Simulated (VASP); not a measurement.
# GdZn (Pm-3m) in VASP: single point with PBEsol+D4

Aim: the single point of GdZn with PBEsol+D4.

Program: VASP 6.6.1. These are calculated values, not measurements. Logs are shortened: lines on timing, memory, paths and dates and some standing lists are left out, and cuts for length are marked.

## Step 1: The cell of the first run

The structure is cubic, space group Pm-3m (No. 221). Conventional cell: a = 3.689 Å, b = 3.689 Å, c = 3.689 Å, α = 90.00°, β = 90.00°, γ = 90.00°. Within 4.2 Å of Gd (site symmetry m-3m) lie 8 Zn at 3.19 Å and 6 Gd at 3.69 Å. Within 4.2 Å of Zn (site symmetry m-3m) lie 8 Gd at 3.19 Å and 6 Zn at 3.69 Å.

## Step 2: Single point, PBEsol+D4, collinear spin, ferromagnetic start

INCAR

```
PREC = Accurate
ENCUT = 600
EDIFF = 1E-6
ISMEAR = -1
SIGMA = 0.1
LREAL = F
LASPH = T
NELM = 200
ALGO = Normal
ISIF = 2
LWAVE = F
LCHARG = F
ISPIN = 2
MAGMOM = 9.1 0
LORBIT = 11
LMAXMIX = 6
GGA = PS
IVDW = 13
NBANDS = 26
GGA_COMPAT = F
```

KPOINTS

```
Automatic mesh
0
Gamma
  9 9 9
```

POSCAR

```
GdZn
1.0
    3.6889591915      0.0000000000      0.0000000000
    0.0000000000      3.6889591915      0.0000000000
    0.0000000000      0.0000000000      3.6889591915
Gd Zn
1 1
Direct
    0.0000000000      0.0000000000      0.0000000000
    0.5000000000      0.5000000000      0.5000000000
```

Potentials or basis: VASP PAW PBE potentials, release 64 (Gd, Zn).

The run is started by

```bash
> cat potpaw_PBE.64/Gd/POTCAR potpaw_PBE.64/Zn/POTCAR > POTCAR
> mpirun -np 1 vasp_std > vasp.out
```

OUTCAR:

```text
PREC = Accurate
   ENCUT = 600
   EDIFF = 1E-6
   ISMEAR = -1
   LREAL = F
   LASPH = T
   NELM = 200
   ISIF = 2
   ISPIN = 2
   LORBIT = 11
   GGA = PS
   IVDW = 13

 ion  position               nearest neighbor table
   1  0.000  0.000  0.000-   2 3.19   2 3.19   2 3.19   2 3.19   2 3.19   2 3.19   2 3.19   2 3.19

   2  0.500  0.500  0.500-   1 3.19   1 3.19   1 3.19   1 3.19   1 3.19   1 3.19   1 3.19   1 3.19

  LATTYP: Found a simple cubic cell.
 ALAT       =     3.6889591915

  Lattice vectors:

 A1 = (   3.6889591915,   0.0000000000,   0.0000000000)
 A2 = (   0.0000000000,   3.6889591915,   0.0000000000)
 A3 = (   0.0000000000,   0.0000000000,   3.6889591915)

Analysis of symmetry for initial positions (statically):
=====================================================================
 Subroutine PRICEL returns:
 Original cell was already a primitive cell.

 Routine SETGRP: Setting up the symmetry group for a
 simple cubic supercell.

 Subroutine GETGRP returns: Found 48 space group operations
 (whereof 48 operations were pure point group operations)
 out of a pool of 48 trial point group operations.

The static configuration has the point symmetry O_h .

Analysis of symmetry for dynamics (positions and initial velocities):
=====================================================================
 Subroutine PRICEL returns:
 Original cell was already a primitive cell.

 Routine SETGRP: Setting up the symmetry group for a
 simple cubic supercell.

 Subroutine GETGRP returns: Found 48 space group operations
 (whereof 48 operations were pure point group operations)
 out of a pool of 48 trial point group operations.

The dynamic configuration has the point symmetry O_h .

Analysis of structural, dynamic, and magnetic symmetry:
=====================================================================
 Subroutine PRICEL returns:
 Original cell was already a primitive cell.

 Routine SETGRP: Setting up the symmetry group for a
 simple cubic supercell.

 Subroutine GETGRP returns: Found 48 space group operations
 (whereof 48 operations were pure point group operations)
 out of a pool of 48 trial point group operations.

The overall configuration has the point symmetry O_h .

 Subroutine INISYM returns: Found 48 space group operations
 (whereof 48 operations are pure point group operations),
 and found     1 'primitive' translations

----------------------------------------------------------------------------------------

                                     Primitive cell

  volume of cell :      50.2009

  direct lattice vectors                    reciprocal lattice vectors
     3.688959191  0.000000000  0.000000000     0.271079171  0.000000000  0.000000000
     0.000000000  3.688959191  0.000000000     0.000000000  0.271079171  0.000000000
     0.000000000  0.000000000  3.688959191     0.000000000  0.000000000  0.271079171

  length of vectors
     3.688959191  3.688959191  3.688959191     0.271079171  0.271079171  0.271079171

  position of ions in fractional coordinates (direct lattice)
     0.000000000  0.000000000  0.000000000
     0.500000000  0.500000000  0.500000000

  ion indices of the primitive-cell ions
   primitive index   ion index
                 1           1
                 2           2

----------------------------------------------------------------------------------------

 KPOINTS: Automatic mesh

Automatic generation of k-mesh.
 Grid dimensions read from file:
 generate k-points for:    9    9    9

 Generating k-lattice:

  Cartesian coordinates                     Fractional coordinates (reciprocal lattice)
     0.030119908  0.000000000  0.000000000     0.111111111  0.000000000  0.000000000
     0.000000000  0.030119908  0.000000000     0.000000000  0.111111111  0.000000000
     0.000000000  0.000000000  0.030119908     0.000000000  0.000000000  0.111111111

  Length of vectors
     0.030119908  0.030119908  0.030119908

  Shift w.r.t. Gamma in fractional coordinates (k-lattice)
     0.000000000  0.000000000  0.000000000

 Subroutine IBZKPT returns following result:
 ===========================================

 Found     35 irreducible k-points:

 Following reciprocal coordinates:
            Coordinates               Weight
  0.000000  0.000000  0.000000      1.000000
  0.111111  0.000000  0.000000      6.000000
  0.222222  0.000000  0.000000      6.000000
  0.333333  0.000000  0.000000      6.000000
  0.444444  0.000000  0.000000      6.000000
  0.111111  0.111111  0.000000     12.000000
[... 16 lines left out ...]
  0.333333  0.333333  0.111111     24.000000
  0.444444  0.333333  0.111111     48.000000
 [... further k-points ...]
   k-points           NKPTS =     35   k-points in BZ     NKDIM =     35   number of bands    NBANDS=     26
   number of dos      NEDOS =    301   number of ions     NIONS =      2
   total plane-waves  NPLWV =  27000
   dimension x,y,z NGX =    30 NGY =   30 NGZ =   30
   dimension x,y,z NGXF=    60 NGYF=   60 NGZF=   60
   ions per type =               1   1
   NGX,Y,Z   is equivalent  to a cutoff of  13.52, 13.52, 13.52 a.u.
   NGXF,Y,Z  is equivalent  to a cutoff of  27.04, 27.04, 27.04 a.u.
 SYSTEM =  unknown system
   PREC   = accura    normal or accurate (medium, high low for compatibility)
   ISTART =      0    job   : 0-new  1-cont  2-samecut
   ICHARG =      2    charge: 1-file 2-atom 10-const
   ISPIN  =      2    spin polarized calculation?
   LNONCOLLINEAR =      F non collinear calculations
   LSORBIT =      F    spin-orbit coupling
   LASPH  =      T    aspherical Exc in radial PAW
   ENCUT  =  600.0 eV  44.10 Ry    6.64 a.u.   7.37  7.37  7.37*2*pi/ulx,y,z
   NELM   =    200;   NELMIN=  2; NELMDL= -5     # of ELM steps
   EDIFF  = 0.1E-05   stopping-criterion for ELM
   LREAL  =      F    real-space projection
   EDIFFG = 0.1E-04   stopping-criterion for IOM
   NSW    =      0    number of steps for IOM
   IBRION =     -1    ionic relax: 0-MD 1-quasi-New 2-CG
   NFREE  =      0    steps in history (QN), initial steepest desc. (CG)
   ISIF   =      2    stress and relaxation
   ISYM   =      2    0-nonsym 1-usesym 2-fastsym
   POTIM  = 0.5000    time-step for ionic-motion
   TEBEG  =    0.0;   TEEND  =   0.0 temperature during run
   PSTRESS=    0.0 pullay stress
   NELECT =      30.0000    total number of electrons
   NUPDOWN=      -1.0000    fix difference up-down
   EMIN   =  10.00;   EMAX   =-10.00  energy-range for DOS
   EFERMI =   0.00;   METHOD = LEGACY
   ISMEAR =    -1;   SIGMA  =   0.10  broadening in eV -4-tet -1-fermi 0-gaus
   EFERMI_NEDOS =   21; number of points for ismear=-14 and -15
   IALGO  =     38    algorithm
   IMIX   =      4    mixing-type and parameters
     AMIX     =   0.40;   BMIX     =  1.00
     AMIX_MAG =   1.60;   BMIX_MAG =  1.00
  volume/ion in A,a.u.               =      25.10       169.39
  Fermi-wavevector in a.u.,A,eV,Ry     =   1.378938  2.605815 25.871069  1.901470
  Thomas-Fermi vector in A             =   2.503954
   LORBIT       =     11    0 simple, 1 ext, 2 COOP (PROOUT), +10 PAW based schemes
   GGA     = PS    functional components
   LHFCALC =     F    Hartree Fock is set to
   AEXX    =    0.0000 exact exchange contribution
   IVDW    =    13    specifies the selected vdW correction
   LEPSILON=     F    determine dielectric tensor
   LRPA    =     F    only Hartree local field effects (RPA)
 spin polarized calculation
  energy-cutoff  :      600.00
  volume of cell :       50.20
 maximum number of plane-waves:      1743
 NGX is ok and might be reduce to    30
   NGX = 15   NGY = 15   NGZ = 15

 number of electron      29.9999994 magnetization       7.3905880

 Free energy of the ion-electron system (eV)
  ---------------------------------------------------
  ext. energy  EPLUGINS =         0.00000000
  ---------------------------------------------------
  free energy    TOTEN  =       -14.23328942 eV

  energy without entropy =      -14.15243327  energy(sigma->0) =      -14.19286134

 E-fermi :   2.4694     XC(G=0): -10.4486

 val. band max:        2.4679488592   @ k =   0.3333   0.1111   0.0000
 cond. band min:       2.4899764028   @ k =   0.3333   0.2222   0.2222
 fundamental gap:      0.0220275436
 Fermi energy:         2.4694119001

 spin component 1

 k-point     1 :       0.0000    0.0000    0.0000
  band No.  band energies     occupation
      1     -42.7258      1.00000
      2     -19.9875      1.00000
      3     -19.9875      1.00000
      4     -19.9875      1.00000
      5      -4.4958      1.00000
      6      -4.4958      1.00000
[... 18 lines left out ...]
     25       6.9987      0.00000
     26      10.0048      0.00000
[... 644 lines left out ...]
      4     -19.9747      1.00000
      5      -4.4728      1.00000
      6      -4.4110      1.00000
[... 18 lines left out ...]
     25       9.4292      0.00000
     26      10.8891      0.00000

 [... further k-points ...]

 spin component 2

 k-point     1 :       0.0000    0.0000    0.0000
  band No.  band energies     occupation
      1     -39.5669      1.00000
      2     -17.6684      1.00000
      3     -17.6684      1.00000
      4     -17.6684      1.00000
      5      -4.4710      1.00000
      6      -4.4710      1.00000
[... 18 lines left out ...]
     25       7.5793      0.00000
     26      10.7168      0.00000
[... 644 lines left out ...]
      4     -17.6495      1.00000
      5      -4.4522      1.00000
      6      -4.3904      1.00000
[... 18 lines left out ...]
     25      10.3851      0.00000
     26      11.5950      0.00000

 [... further k-points ...]

------------------------ aborting loop because EDIFF is reached ----------------------------------------

  DFT-D4 for vdW energy calculation

  Edisp (eV):   -0.32732

  FORCE on cell =-STRESS in cart. coord.  units (eV):
  Direction    XX          YY          ZZ          XY          YZ          ZX
  --------------------------------------------------------------------------------------
  -------------------------------------------------------------------------------------
  Total      -2.11118    -2.11118    -2.11118     0.00000    -0.00000    -0.00000
  in kB     -67.37908   -67.37908   -67.37908     0.00000    -0.00000    -0.00000
  external pressure =      -67.38 kB  Pullay stress =        0.00 kB

 VOLUME and BASIS-vectors are now :
 -----------------------------------------------------------------------------
  energy-cutoff  :      600.00
  volume of cell :       50.20
      direct lattice vectors                 reciprocal lattice vectors
     3.688959191  0.000000000  0.000000000     0.271079171  0.000000000  0.000000000
     0.000000000  3.688959191  0.000000000     0.000000000  0.271079171  0.000000000
     0.000000000  0.000000000  3.688959191     0.000000000  0.000000000  0.271079171

 POSITION                                       TOTAL-FORCE (eV/Angst)
 -----------------------------------------------------------------------------------
      0.00000      0.00000      0.00000         0.000000      0.000000      0.000000
      1.84448      1.84448      1.84448         0.000000      0.000000      0.000000
 -----------------------------------------------------------------------------------
    total drift:                                0.000000      0.000000      0.000000

  FREE ENERGIE OF THE ION-ELECTRON SYSTEM (eV)
  ---------------------------------------------------
  free  energy   TOTEN  =       -14.5606135537 eV

  energy  without entropy=      -14.4797574067  energy(sigma->0) =      -14.52018548

 total charge

# of ion       s       p       d       f       tot
--------------------------------------------------
    1        2.045   5.570   0.511   7.031  15.157
    2        0.673   0.365   9.690   0.000  10.728
--------------------------------------------------
tot          2.718   5.935  10.201   7.031  25.885

 magnetization (x)

# of ion       s       p       d       f       tot
--------------------------------------------------
    1        0.001  -0.060   0.172   6.765   6.879
    2       -0.022   0.020   0.008   0.000   0.006
--------------------------------------------------
tot         -0.020  -0.040   0.181   6.765   6.886
```

It took 4.3 min on 1 thread of Intel Xeon 8481C, shared host; peak memory 0.27 GiB.

What came out:

```yaml
Free_energy: -14.5606 eV
Pressure: -6.7 GPa
Net_moment: 7.39 μB per cell
Site_moments: Gd +6.88; Zn +0.01 μB
Valence_electrons_inside_the_program's_atomic_spheres: Gd 15.16; Zn 10.73
Dispersion_energy_per_atom: -0.164 eV
```

Caveat: the cell stands under tension; the PAW data sets were made with another functional, which shifts forces and pressure a little; spin-orbit coupling is left out, which moves the levels of the heavy elements; semilocal functionals describe open f shells poorly, which spoils levels, moments and volumes. The state reached can hang on the start; a lower one may exist.
